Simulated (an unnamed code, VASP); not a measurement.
# TiOs in two plane-wave programs

Aim: how closely do two programs agree when they are given the same cell, functional and k mesh?

Program: the unnamed code. Level of theory: plane waves, with VASP 6.6.1 beside it; relaxation of cell and atoms at PBE. Results are calculated unless marked as measured.

**1. The structure**

Symmetry: Pm-3m, No. 221, cubic system. The conventional cell has a = 3.080 Å, b = 3.080 Å, c = 3.080 Å, α = 90.00°, β = 90.00°, γ = 90.00°. Nearest to Os lie 8 Ti at 2.67 Å. Nearest to Ti lie 8 Os at 2.67 Å. Farther neighbours are not listed.

**2. The unnamed code: relaxation of cell and atoms, PBE**

The unnamed code runs on its default PAW (the set named soft_2) files.

The relaxed volume is the usual yardstick between codes: its relative difference is about their pressure difference at one cell divided by the bulk modulus.

input.yaml

```yaml
crystal:
  lattice:
    - [3.08, 0.0, 0.0]
    - [0.0, 3.08, 0.0]
    - [0.0, 0.0, 3.08]
  atoms:
    - { symbol: Os, position: [0.0, 0.0, 0.0] }
    - { symbol: Ti, position: [0.5, 0.5, 0.5] }
hamiltonian:
  xc: pbe
  pseudopotentials: { kind: paw }
kpoints:
  mp_grid: { grid: [7, 7, 7] }
scf:
  occupations: { method: fermi_dirac, width: 0.05 }
relax:
  f_tol: 0.01
  max_steps: 60
  cell: { stress_tol: 0.05 }
output:
  forces: true
  stress: true
```

Command:

```bash
$ dft run input.yaml --threads 4 --pin off --max-ram 9216MiB --backend cpu --events-out ev --progress --plain --runs-dir out
```

Numbers of over 12 decimals in the logs are rounded to 6 here.

What it wrote:

```text
Engine: dft, aarch64-unknown-linux-gnu
Pseudopotentials: kind: paw
Pseudopotential: Os, paw, valence charge 16, recommended cutoff 420 eV (normal), Os.paw
Pseudopotential: Ti, paw, valence charge 12, recommended cutoff 420 eV (normal), Ti.paw
Functional definition: PBE
  parameter kappa = 0.804
  parameter beta = 0.066725
  exchange = pbe_x(kappa = kappa, mu = beta*pi^2/3)
  correlation = pbe_c(beta = beta)
Crystal: 2 atoms, lattice volume = 29.218 Å³
Basis set: ecut = 420 eV, 587 PW (Γ), exchange–correlation on 48×48×48 points (8 copies of the dense FFT grid, shifted against one another)
Bands: 18, of which v1, the nominal top of the filled ones, is band 14 counted from 1 (13 counted from 0)
Symmetry: 48 space group operations
Space group: Pm-3m (ITA 221), of the structure as read, at distance tolerance 3.1e-5 Å
k-points: 20 of 343
Non-local potential: Os, projectors of the file, l = 0: 3, l = 1: 2, l = 2: 2, l = 3: 1
Non-local potential: Ti, projectors of the file, l = 0: 3, l = 1: 2, l = 2: 3, l = 3: 1
PAW form: soft (Blöchl's): semilocal exchange-correlation on the pseudo side does not see the compensation charge
PAW one-centre angular grid: Os, 590 points (default); XC on 64 Gauss nodes
PAW one-centre angular grid: Ti, 590 points (default); XC on 64 Gauss nodes
Initial density: superposition of atomic densities (neutral atoms: chi_scale 0, normalization atom), corrected by the library's trained network
Initial wavefunctions: pseudopotential atomic-orbital guess
Functional: x = pbe(κ = 0.804, μ = 0.219515), c = pbe(β = 0.066725)
SCF iter   1: F=—  HF=-13885.606281 eV  |F-HF|=—  |Δ(HF+E_count)|=         —  Δρ=4.30e-3  dr2=9.14e-3  ethr=1.77e-3  ⟨swp⟩=3.9  Hψ=1442  notcnv=0
preconditioner: auto → none  [insulator: Δε(μ)=0.217 eV  Ē_g=4.936 eV  σ=0.050 eV  W_gap=0.52  n_scr=6 (ndim 8)  ℏωp=23.8 eV  f_vac=0.000  D(μ)=0.42/eV (n_scr^D=0)  ε∞_Penn≈24.2]
SCF iter   2: F=—  HF=-13885.605941 eV  |F-HF|=—  |Δ(HF+E_count)|=   3.41e-4  Δρ=1.61e-3  dr2=1.13e-3  ethr=3.26e-5  ⟨swp⟩=1.0  Hψ=520  notcnv=0
SCF iter   3: F=—  HF=-13885.605915 eV  |F-HF|=—  |Δ(HF+E_count)|=   2.56e-5  Δρ=1.97e-4  dr2=6.28e-6  ethr=4.02e-6  ⟨swp⟩=2.0  Hψ=400  notcnv=0
SCF iter   4: F=—  HF=-13885.605920 eV  |F-HF|=—  |Δ(HF+E_count)|=   4.95e-6  Δρ=6.17e-5  dr2=2.90e-7  ethr=2.24e-8  ⟨swp⟩=2.0  Hψ=488  notcnv=0
iter 5 did not close the SCF: its close was put off for the readings that it lacked (scf_convergence_deferred on its scf_iter line)
SCF iter   5: F=-13885.605920 eV  HF=-13885.605920 eV  |F-HF|=1.97e-9  |Δ(HF+E_count)|=   3.28e-7  Δρ=5.24e-6  dr2=1.88e-9  ethr=1.04e-9  ⟨swp⟩=2.2  Hψ=514  notcnv=0
SCF iter   6: F=-13885.605920 eV  HF=-13885.605920 eV  |F-HF|=2.36e-11  |Δ(HF+E_count)|=   2.31e-9  Δρ=5.60e-7  dr2=5.24e-11  ethr=6.72e-12  ⟨swp⟩=1.9  Hψ=1052  notcnv=0
SCF 1 converged in 6 iterations: F = -13885.605920 eV  dr2 = 5.24e-11
  greatest PAW one-centre occupation: 1.000 electrons in one spin orbital (limit 2), on the Os atom at site 0 (counted from 0), in its partial waves of l = 0
relax step   1: F+E_penalty+E_count = -13885.60592027 eV  Δ(F+E_penalty+E_count) = +0.000e0 eV  max|allowed force component| = 8.086e-30 eV/Å  Δτ_max = 0.0000 Å  P = +4.123 GPa  Ω = 29.218 Å³  (6 SCF iters, dr2 threshold 1.00e-7 eV, accepted)
[...]
relax step   2: F+E_penalty+E_count = -13885.60302689 eV  Δ(F+E_penalty+E_count) = +2.893e-3 eV  max|allowed force component| = 3.320e-30 eV/Å  Δτ_max = 0.0000 Å  P = -4.616 GPa  Ω = 30.275 Å³  energy of the carried Pulay correction = -3.706e-4 eV  (6 SCF iters, dr2 threshold 2.00e-7 eV, rejected (line search))
[...]
relax step   3: F+E_penalty+E_count = -13885.61175960 eV  Δ(F+E_penalty+E_count) = -5.839e-3 eV  max|allowed force component| = 5.456e-30 eV/Å  Δτ_max = 0.0000 Å  P = -0.126 GPa  Ω = 29.708 Å³  energy of the carried Pulay correction = -1.732e-4 eV  (6 SCF iters, accepted)
[...]
relax step   4: F+E_penalty+E_count = -13885.61177079 eV  Δ(F+E_penalty+E_count) = -1.119e-5 eV  max|allowed force component| = 4.497e-29 eV/Å  Δτ_max = 0.0000 Å  P = -0.000 GPa  Ω = 29.692 Å³  energy of the carried Pulay correction = -1.679e-4 eV  (6 SCF iters, dr2 threshold 3.94e-8 eV, accepted)
[...]
relax step   5: F+E_penalty+E_count = -13885.61193692 eV  Δ(F+E_penalty+E_count) = -1.661e-4 eV  max|allowed force component| = 2.012e-29 eV/Å  Δτ_max = 0.0000 Å  P = -0.010 GPa  Ω = 29.692 Å³  stress off target by 1.04e-2 GPa  SCF on the basis re-selected at this cell (its energy is not comparable with the rows above)  (9 SCF iters)
basis re-selected at this cell: Δ(F+E_penalty+E_count) = -1.661e-4 eV, ΔP = -0.010 GPa vs the last step (what re-selecting the basis moved, of the pressure what is left beyond the Pulay correction that the steps carried, after the strain that the cell walked since its last selection, with what the two solves' SCF thresholds leave and, on support functions, any second-order correction that the steps lacked; it is no m [...]
SCF converged after 9 iterations
Free energy (F): -13885.611937 eV
Harris-Foulkes:  -13885.611937 eV  (|F-HF|=1.09e-11)
Internal energy: -13885.608589 eV  (E = F + TS)
E sigma→0 (E₀):  -13885.610263 eV
Entropy (-TS):   -0.003348 eV (-1.674 meV/atom)
Fermi energy:    19.936168 eV
--- Per-component energies (eV) ---
  E_band       = -235.272009
  E_kinetic    = 835.507687
  E_local      = -1604.652493  (includes V_loc(G=0)·N_el)
  E_nonlocal   = 3.835232
  E_hartree    = 658.274997
  E_xc         = -365.291701
  E_vxc        = -407.477608  (∫ρ·V_xc dr)
  E_paw        = -10058.498938  (= ΣΔE_a)
  E_vpaw       = -379.034857  (= ΣTr[D̂ρ^β])
  E_aug_tail   = 0.000035  (compensation charges beyond the density's cutoff)
  E_ewald      = -3354.783409
  E_smearing   = -0.003348  (= −TS)
  E_closure    = -0.000000  (closes the sum)
  Σ components = -13885.611937   (vs F -13885.611937, Δ=0.00e0)
--- Forces (eV/Å), atoms counted from 1 ---
  atom   1  Os     0.00000000    -0.00000000    -0.00000000
  atom   2  Ti     0.00000000    -0.00000000     0.00000000
  max |Σ_I F_I| component: 4.39e-29 eV/Å
--- Stress (GPa, compression-positive) ---
       -0.010443       0.000000      -0.000000
        0.000000      -0.010443      -0.000000
       -0.000000      -0.000000      -0.010443
  P = ⅓ Tr σ = -0.0104 GPa (-0.104 kbar)
--- Relaxed structure (4 steps of the walk, 3 accepted, 1 SCFs on fresh bases) ---
  F+E_penalty+E_count = -13885.61193692 eV   max|allowed force component| = 2.012e-29 eV/Å   (the final SCF, on the basis selected at the relaxed cell)
  cell:  # Å, volume = 29.6925 Å³
    - [3.096580, 0, 0]
    - [0, 3.096580, 0.0]
    - [0, 0.0, 3.096580]
  atoms:
    - { symbol: Os, position: [0, 0, 0] }
    - { symbol: Ti, position: [0.500000, 0.500000, 0.500000] }
```

Elapsed: 2.1 s, on 4 threads of Arm Neoverse V1, shared host; peak memory 0.32 GiB; 5.2 s of CPU time.

**3. VASP: relaxation of cell and atoms, PBE**

The same cell, functional, mesh and smearing now go to VASP, with its own data sets and cutoff.

Lines of VASP's logs that name or quote its potential files are left out.

INCAR

```
SYSTEM = TiOs
PREC = Accurate
ENCUT = 520
EDIFF = 1E-06
NELM = 100
ISMEAR = -1
SIGMA = 0.05
LREAL = .FALSE.
ALGO = Normal
GGA = PE
NBANDS = 16
LORBIT = 11
LWAVE = .FALSE.
LCHARG = .FALSE.
KPAR = 2
IBRION = 2
NSW = 60
ISIF = 3
EDIFFG = -0.01
```

POSCAR

```
TiOs
1.0
    3.0800000000      0.0000000000      0.0000000000
    0.0000000000      3.0800000000      0.0000000000
    0.0000000000      0.0000000000      3.0800000000
Os Ti
1 1
Direct
    0.0000000000      0.0000000000      0.0000000000
    0.5000000000      0.5000000000      0.5000000000
```

KPOINTS

```
Automatic mesh
0
Gamma
7 7 7
0 0 0
```

The projector-augmented-wave data sets are Os and Ti_sv (PBE family, release 64).

Command:

```bash
$ mpirun -np 2 vasp_std
```

What it wrote:

```text
[banner, memory and clock lines left out]
running    2 mpi-ranks, on    1 nodes
 distrk:  each k-point on    1 cores,    2 groups
 distr:  one band on    1 cores,    1 groups

 POSCAR found type information on POSCAR OsTi
 POSCAR found :  2 types and       2 ions
 LDA part: xc-table for (Slater+PW92), standard interpolation
 POSCAR, INCAR and KPOINTS ok, starting setup
 FFT: planning ... GRIDC
 FFT: planning ... GRID_SOFT
 FFT: planning ... GRID
 WAVECAR not read
 entering main loop
       N       E                     dE             d eps       ncg     rms          rms(c)
DAV:   1     0.177255481481E+03    0.17726E+03   -0.10556E+04   656   0.144E+03
DAV:   2    -0.629557690665E+01   -0.18355E+03   -0.17791E+03   696   0.412E+02
DAV:   3    -0.219037483774E+02   -0.15608E+02   -0.15437E+02  1048   0.106E+02
DAV:   4    -0.225374626654E+02   -0.63371E+00   -0.63325E+00   728   0.176E+01
DAV:   5    -0.225620578764E+02   -0.24595E-01   -0.24593E-01   880   0.293E+00    0.155E+01
DAV:   6    -0.213006496458E+02    0.12614E+01   -0.11063E+01   744   0.340E+01    0.106E+01
DAV:   7    -0.207088846708E+02    0.59176E+00   -0.56853E+00   872   0.189E+01    0.437E+00
DAV:   8    -0.205034662679E+02    0.20542E+00   -0.11957E+00   712   0.111E+01    0.135E+00
DAV:   9    -0.205031906222E+02    0.27565E-03   -0.81744E-02   760   0.377E+00    0.389E-01
DAV:  10    -0.205040764748E+02   -0.88585E-03   -0.58747E-03   888   0.688E-01    0.173E-01
DAV:  11    -0.205042058241E+02   -0.12935E-03   -0.54143E-04   728   0.235E-01    0.476E-02
DAV:  12    -0.205041816233E+02    0.24201E-04   -0.55625E-05   840   0.760E-02    0.131E-02
DAV:  13    -0.205041826496E+02   -0.10263E-05   -0.73730E-06   680   0.255E-02    0.618E-03
DAV:  14    -0.205041829303E+02   -0.28071E-06   -0.13498E-06   456   0.134E-02
   1 F= -.20504183E+02 E0= -.20502408E+02  d E =-.205042E+02
 curvature:   0.00 expect dE= 0.000E+00 dE for cont linesearch  0.000E+00
 trial: gam= 0.00000 g(F)=  0.000E+00 g(S)=  0.361E-01 ort = 0.000E+00 (trialstep = 0.100E+01)
 search vector abs. value=  0.361E-01
 bond charge predicted
       N       E                     dE             d eps       ncg     rms          rms(c)
DAV:   1    -0.209862503453E+02   -0.48207E+00   -0.12007E+01   664   0.435E+01    0.695E+00
DAV:   2    -0.207743136899E+02    0.21194E+00   -0.44674E+00   800   0.228E+01    0.404E+00
DAV:   3    -0.204888783825E+02    0.28544E+00   -0.21005E+00   848   0.101E+01    0.160E+00
DAV:   4    -0.204657128807E+02    0.23166E-01   -0.26247E-01   792   0.485E+00    0.543E-01
DAV:   5    -0.204729482137E+02   -0.72353E-02   -0.19961E-02   872   0.125E+00    0.296E-01
DAV:   6    -0.204769079660E+02   -0.39598E-02   -0.55580E-03   960   0.312E-01    0.268E-01
DAV:   7    -0.204795098364E+02   -0.26019E-02   -0.16955E-03   768   0.297E-01    0.156E-01
DAV:   8    -0.204805730768E+02   -0.10632E-02   -0.35454E-03  1048   0.378E-01    0.231E-02
DAV:   9    -0.204805829117E+02   -0.98349E-05   -0.13910E-04   640   0.764E-02    0.233E-02
DAV:  10    -0.204805962895E+02   -0.13378E-04   -0.40131E-05   968   0.409E-02    0.684E-03
DAV:  11    -0.204805967233E+02   -0.43383E-06   -0.47802E-06   680   0.141E-02
   2 F= -.20480597E+02 E0= -.20479046E+02  d E =0.235862E-01
 trial-energy change:    0.023586  1 .order    0.022497   -0.036140    0.081134
 step:   0.2965(harm=  0.3082)  dis= 0.00000  next Energy=   -20.509513 (dE=-0.533E-02)
 bond charge predicted
       N       E                     dE             d eps       ncg     rms          rms(c)
DAV:   1    -0.207462202827E+02   -0.26562E+00   -0.58357E+00   664   0.294E+01    0.462E+00
DAV:   2    -0.205666129977E+02    0.17961E+00   -0.11544E+00   776   0.126E+01    0.207E+00
DAV:   3    -0.205299291542E+02    0.36684E-01   -0.66761E-01   832   0.583E+00    0.147E+00
DAV:   4    -0.205019862510E+02    0.27943E-01   -0.17551E-01   736   0.401E+00    0.387E-01
DAV:   5    -0.205061324573E+02   -0.41462E-02   -0.12755E-02   784   0.928E-01    0.189E-01
DAV:   6    -0.205079250131E+02   -0.17926E-02   -0.35908E-03   936   0.268E-01    0.180E-01
DAV:   7    -0.205091249650E+02   -0.12000E-02   -0.13527E-03   808   0.265E-01    0.790E-02
DAV:   8    -0.205094033143E+02   -0.27835E-03   -0.89869E-04   976   0.138E-01    0.320E-02
DAV:   9    -0.205094188502E+02   -0.15536E-04   -0.24220E-05   760   0.297E-02    0.269E-02
DAV:  10    -0.205094301231E+02   -0.11273E-04   -0.18487E-05   904   0.300E-02    0.868E-03
DAV:  11    -0.205094308936E+02   -0.77048E-06   -0.26605E-06   656   0.114E-02
   3 F= -.20509431E+02 E0= -.20507773E+02  d E =-.524796E-02
 curvature:  -0.15 expect dE=-0.126E-05 dE for cont linesearch -0.126E-05
 trial: gam= 0.00000 g(F)=  0.383E-69 g(S)=  0.816E-05 ort =-0.543E-03 (trialstep = 0.859E+00)
 search vector abs. value=  0.816E-05
 reached required accuracy - stopping structural energy minimisation
```

OUTCAR, selected parts (step 3):

```text
ion  position               nearest neighbor table
   1  0.000  0.000  0.000-   2 2.67   2 2.67   2 2.67   2 2.67   2 2.67   2 2.67   2 2.67   2 2.67

  LATTYP: Found a simple cubic cell.
 ALAT       =     3.0800000000

 Subroutine GETGRP returns: Found 48 space group operations
 (whereof 48 operations were pure point group operations)

The static configuration has the point symmetry O_h .

 Found     20 irreducible k-points:

   k-points           NKPTS =     20   k-points in BZ     NKDIM =     20   number of bands    NBANDS=     16

   dimension x,y,z NGX =    24 NGY =   24 NGZ =   24
   dimension x,y,z NGXF=    48 NGYF=   48 NGZF=   48

   ENCUT  =  520.0 eV  38.22 Ry    6.18 a.u.   5.73  5.73  5.73*2*pi/ulx,y,z

   NELECT =      20.0000    total number of electrons

 k-points in reciprocal lattice and weights: Automatic mesh
   0.00000000  0.00000000  0.00000000       0.003
   0.14285714  0.00000000  0.00000000       0.017
   0.28571429  0.00000000  0.00000000       0.017
   0.42857143  0.00000000  0.00000000       0.017
   0.14285714  0.14285714  0.00000000       0.035
   0.28571429  0.14285714  0.00000000       0.070
   0.42857143  0.14285714  0.00000000       0.070
   0.28571429  0.28571429  0.00000000       0.035
   0.42857143  0.28571429  0.00000000       0.070
[...]
0.42857143  0.42857143  0.28571429       0.070
   0.42857143  0.42857143  0.42857143       0.023

 average (electrostatic) potential at core
       1 -42.8744       2 -71.9221

 E-fermi :   9.1941

 k-point     1 :       0.0000    0.0000    0.0000
  band No.  band energies     occupation
    ...
      6       4.0654      2.00000
      7       4.0654      2.00000
      8       7.9123      2.00000
      9       7.9123      2.00000
     10       7.9123      2.00000
     11      11.0172      0.00000
     12      11.0172      0.00000
     13      12.7734      0.00000
     14      12.7734      0.00000
     15      12.7734      0.00000
    ...

 k-point     2 :       0.1429    0.0000    0.0000
  band No.  band energies     occupation
    ...
      6       4.2716      2.00000
      7       4.3821      2.00000
      8       7.8378      2.00000
      9       7.8378      2.00000
     10       8.0714      2.00000
     11      10.6002      0.00000
     12      11.1631      0.00000
     13      11.9746      0.00000
     14      11.9746      0.00000
     15      12.5217      0.00000
    ...

 k-point     3 :       0.2857    0.0000    0.0000
  band No.  band energies     occupation
    ...
      6       4.8414      2.00000
      7       5.1400      2.00000
      8       7.6978      2.00000
      9       7.6978      2.00000
     10       8.5058      2.00000
     11       9.5803      0.00088
     12      10.7278      0.00000
     13      10.7278      0.00000
     14      11.4432      0.00000
     15      11.8840      0.00000
    ...

  Total       -0.0106202     -0.0106202     -0.0106202     -0.0000000      0.0000000      0.0000000
  in kB       -0.5736182     -0.5736182     -0.5736182     -0.0000000      0.0000000      0.0000000
  external PRESSURE =      -0.5736182 kB  Pullay stress =       0.0000000 kB

  energy-cutoff  :      520.00
  volume of cell :       29.66
      direct lattice vectors                 reciprocal lattice vectors
     3.095569250 -0.000000000  0.000000000     0.323042361 -0.000000000  0.000000000
     0.000000000  3.095569250  0.000000000     0.000000000  0.323042361  0.000000000
    -0.000000000  0.000000000  3.095569250    -0.000000000  0.000000000  0.323042361

 POSITION                                       TOTAL-FORCE (eV/Angst)
 -----------------------------------------------------------------------------------
      0.00000      0.00000      0.00000         0.000000      0.000000      0.000000
      1.54778      1.54778      1.54778        -0.000000      0.000000      0.000000
 -----------------------------------------------------------------------------------
    total drift:                                0.000000      0.000000     -0.000000

  FREE ENERGIE OF THE ION-ELECTRON SYSTEM (eV)
  ---------------------------------------------------
  free  energy   TOTEN  =       -20.5094308936 eV

  energy  without entropy=      -20.5061142770  energy(sigma->0) =      -20.50777259

 reached required accuracy - stopping structural energy minimisation

 total charge
# of ion       s       p       d       tot
------------------------------------------
    1        0.674   0.603   6.037   7.314
    2        2.243   6.227   1.865  10.334
--------------------------------------------------
tot          2.917   6.830   7.902  17.649

[... 3 further parts left out ...]
```

**4. Comparison**

Known differences besides the PAW data sets themselves: both relaxations stop at a tolerance, which leaves soft axes loose, and VASP keeps its plane-wave basis; the data sets hold 28 valence electrons in the unnamed code (default PAW (the set named soft_2) files) and 20 in VASP; the cutoff is 420 eV in the unnamed code and 520 eV in VASP; VASP leaves aspherical gradient terms in its spheres out (LASPH is not set), the unnamed code keeps them; the unnamed code adds a Pulay correction to the stress that steers its cell, VASP none. Total energies have different zeros and are not compared.

Both answers:

| quantity | unnamed code | VASP | difference |
| --- | --- | --- | --- |
| volume (Å³) | 29.69 | 29.66 | +0.10 % |
| edge a after relaxation, in the typed setting (Å) | 3.097 | 3.096 | +0.03 % |

The walks stopped with -0.01 GPa left in the unnamed code and -0.06 GPa in VASP; each walk ends within a tolerance, so the volume difference is uncertain by about these residues over the bulk modulus, most in soft cells.

**5. Outcome**

| Item | Value |
| --- | --- |
| difference in volume (relaxation of cell and atoms, PBE) | 0.098 % |

In words: The difference in volume is 0.098 % (relaxation of cell and atoms, PBE), within the 1.2 % picked in this series as the mark of a large difference, as far as the stopping tolerances let one tell. How closely two codes agree says nothing of how well the functional describes the real material.

[Lines on the potential files, build, host, timing and source positions are cut from VASP's logs without a mark.]

[Logs are printed without paths, hosts, clocks, repeated set-up lines and the standing remarks that a program may print on its own settings, such as how far it seeks lower states.]

[Hosts, paths, dates, database ids (printed as entryN), source tags and the programs' standing remarks are cut or masked in the printed files.]
